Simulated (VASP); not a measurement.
# SnS2 (Berndtite-2T): GW quasiparticle gap, part 3 of 3

Aim: the quasiparticle gap of SnS2 (Berndtite-2T), and what it costs to get it. The cell is of the CdI2 type, one of the forms listed for this formula. The start is a cell from a database of measured crystal structures.

VASP 6.6.1, plane waves and PAW; the level of theory is named at each step.

So far, quasiparticle gap on the mesh (eV): step 4 (G0W0, k-mesh 3×3×2) 2.64. Also gap on the k-mesh (eV): step 3 (empty bands, k-mesh 3×3×2) 1.89; step 5 (ground state, k-mesh 6×6×4) 1.46.

The database entry behind the starting cell differs from later determinations by our own check (c about 0.5 % short), so it need not match the best structure at ambient conditions.

## (7) G0W0, k-mesh 6×6×4

This step: G0W0 on PBE; plane waves and PAW (Sn_d_GW, S_GW) (VASP 6.6.1).

The mesh goes to 6×6×4.

The input, INCAR:

```
SYSTEM = SnS2
PREC = Accurate
ENCUT = 300
ISMEAR = 0
SIGMA = 0.01
LREAL = .FALSE.
GGA = PE
NBANDS = 160
ALGO = EVGW0
NELMGW = 1
ENCUTGW = 100
NOMEGA = 48
PRECFOCK = Fast
NBANDSGW = 24
LWAVE = .FALSE.
LCHARG = .FALSE.
```

The input, POSCAR:

```
SnS2
1.0
    3.6390000000      0.0000000000      0.0000000000
   -1.8195000000      3.1514664444      0.0000000000
    0.0000000000      0.0000000000      5.8680000000
Sn S
1 2
Direct
    0.0000000000      0.0000000000      0.0000000000
    0.3333333333      0.6666666667      0.2500000000
    0.6666666667      0.3333333333      0.7500000000
```

The input, KPOINTS:

```
Automatic mesh
0
Gamma
6 6 4
0 0 0
```

PAW data sets: Sn_d_GW and S_GW (PBE family, release 64).

Launch:

```sh
$ mpirun -np 8 vasp_std
```

The log of the run:

```text
[banner, memory and clock lines left out]
running    8 mpi-ranks, on    1 nodes
[...]
[... a notice as in an earlier step ...]

 [... a notice as in an earlier step ...]

 LDA part: xc-table for (Slater+PW92), standard interpolation
 found WAVECAR, reading the header
 POSCAR, INCAR and KPOINTS ok, starting setup
[...]
reading WAVECAR
 the WAVECAR file was read successfully
 initial charge from wavefunction
 available memory per node:     63.03 GB, setting MAXMEM to     64539

 The Fermi energy was updated, please check that it is located mid-gap
 values below the HOMO (VB) or above the LUMO (CB) will cause erroneous energies
 E-fermi :   4.6020

 calculate exact exchange contribution
 the WAVEDER file was read successfully
energies w=
    0.000    0.000    0.610    0.000    1.218    0.000    1.821    0.000
    2.417    0.000    3.004    0.000    3.582    0.000    4.149    0.000
    4.706    0.000    5.252    0.000    5.789    0.000    6.317    0.000
[...]
total number of BLAS operations       4549.28 Gflops
NQ=  20    0.3333    0.0000    0.5000,
|.........|.........|.........|.........|.........|.........|.........|.........
 performed      26086000 updates of chi_q(r,r)
 total number of BLAS operations       4812.83 Gflops
NQ=  21    0.5000    0.0000    0.5000,
|.........|.........|.........|.........|.........|.........|.........|.........
 performed      27104000 updates of chi_q(r,r)
 total number of BLAS operations       5011.19 Gflops
NQ=  22    0.1667    0.1667    0.5000,
|.........|.........|.........|.........|.........|.........|.........|.........
 performed      28529000 updates of chi_q(r,r)
 total number of BLAS operations       5261.05 Gflops
NQ=  23    0.3333    0.1667    0.5000,
|.........|.........|.........|.........|.........|.........|.........|.........
 performed      30185000 updates of chi_q(r,r)
 total number of BLAS operations       5583.51 Gflops
NQ=  24    0.3333    0.3333    0.5000,
|.........|.........|.........|.........|.........|.........|.........|.........
 performed      31073000 updates of chi_q(r,r)
 total number of BLAS operations       5770.01 Gflops
 resolving degeneracies of screened two electron integrals

 calculate QP shifts <psi_nk| G(iteration)W_0 |psi_nk>: iteration 1
 entering main loop
```

Run time: 5.4 min. Hardware: 8 MPI ranks of Intel Xeon 6975P-C (Granite Rapids), shared host; peak memory 2.1 GiB.

From OUTCAR (step 7):

```text
 QP shifts <psi_nk| G(iteration)W_0 |psi_nk>: iteration 1
 for sc-GW calculations column KS-energies equals QP-energies in previous step
 and V_xc(KS)=  KS-energies - (<T + V_ion + V_H > + <T+V_H+V_ion>^1  + <V_x>^1)
 k-point   1 :       0.0000    0.0000    0.0000
  band No.  KS-energies  QP-energies   sigma(KS)   V_xc(KS)     V^pw_x(r,r')   Z            occupation Imag(sigma)
    ...
     10       3.2092       2.7788     -13.9040     -13.3225     -15.9191       0.7401       2.0000       0.1082
     11       3.4919       3.1111     -13.9258     -13.4073     -15.8208       0.7346       2.0000       0.1022
     12       3.4919       3.1111     -13.9258     -13.4073     -15.8208       0.7346       2.0000       0.1022
     13       3.8709       3.4311     -14.0841     -13.4868     -16.1778       0.7364       2.0000       0.1035
     14       5.8345       6.2451     -11.7156     -12.2415      -8.3805       0.7809       0.0000      -0.0424
     15       7.5158       7.8455     -10.0197     -10.4369      -6.0545       0.7902       0.0000      -0.0782
     16       9.3026       9.8296     -10.8001     -11.4817      -6.3364       0.7732       0.0000      -0.1326
     17       9.3026       9.8296     -10.8001     -11.4817      -6.3364       0.7732       0.0000      -0.1326
    ...

[... 1 part as in an earlier step ...]

[... 2 further parts left out ...]
[key lines of the parts left out:]
E-fermi :   4.6020
```

Numbers from this step:

```yaml
quasiparticle_gap_on_the_mesh: 2.268 eV
smallest_direct_quasiparticle_gap_on_the_mesh: 2.726 eV
gap_of_the_starting_orbitals_on_the_mesh: 1.462 eV
```

The gap is now 2.268 eV, -370 meV against the GW run before. Spin-orbit coupling is left out.

## (8) Summary

This step: GW series: G0W0 on PBE; plane waves and PAW (VASP 6.6.1).

No new run; the numbers come from the runs before.

Cost is wall time times ranks on a shared host, with the step that makes the empty bands. GW runs:

```
level  bands  ENCUTGW (eV)  NOMEGA  k mesh  starting gap (eV)  quasiparticle gap (eV)  direct gap (eV)  cost (core minutes)
 G0W0    160           100      48   3x3x2              1.887                   2.638            2.727                 2.05
 G0W0    160           100      48   6x6x4              1.462                   2.268            2.727                44.44
```

## (9) What came out

```
G0W0 on PBE, 160 bands, ENCUTGW 100 eV, NOMEGA 48, mesh 3×3×2 : 1.887 → 2.638 eV
G0W0 on PBE, 160 bands, ENCUTGW 100 eV, NOMEGA 48, mesh 6×6×4 : 1.462 → 2.268 eV
```

In words: G0W0 gives a quasiparticle gap of 2.268 eV on the mesh, 0.81 eV over the PBE gap on the same mesh. On mesh and path the starting valence top lies at Γ, or a path point next to it and level with it, and the conduction bottom at (0.5, 0, 0.318), so the starting gap is indirect. Gaps are read on each mesh, so part of the change can come from which k points the mesh holds. Bands and response cutoff weren't varied, and band edges off the mesh aren't seen. In Sn_d_GW the d shell is in the valence without all the semicore s and p states of the same shell; those stay frozen in the core, and how far that moves the GW gap wasn't tested here. Spin-orbit coupling is left out; with Sn in the cell it can split or shift band edges, by an amount that depends on which atoms form them and isn't tested here. The given cell is kept, although it stands at +4.8 GPa at PBE and ENCUT = 300 eV, which holds the mismatch of the given cell with this functional and any basis-set error. The atoms weren't relaxed and carry forces of up to 0.17 eV/Å at PBE in the first static run, so the numbers belong to the given coordinates, and a relaxation would change them. Not tabulated here, as repeats of values shown or as unfit to read for their mesh, reference level or band range: eps2 curves (empty bands); eps1 curves and static values (empty bands); gaps (empty bands).

[Lines on the potential files, build, host, timing and source positions are cut from VASP's logs without a mark.]

[Logs are printed without paths, hosts, clocks, repeated set-up lines and the standing remarks that a program may print on its own settings, such as how far it seeks lower states.]

[Hosts, paths, dates, database ids (printed as entryN), source tags and the programs' standing remarks are cut or masked in the printed files.]

[Pressures printed for these runs are not shown converged in the cutoff: they can be off by several GPa and have the wrong sign.]

[In band tables of VASP the shares of atoms and orbitals are scaled to a sum of 1 inside the atoms' spheres.]
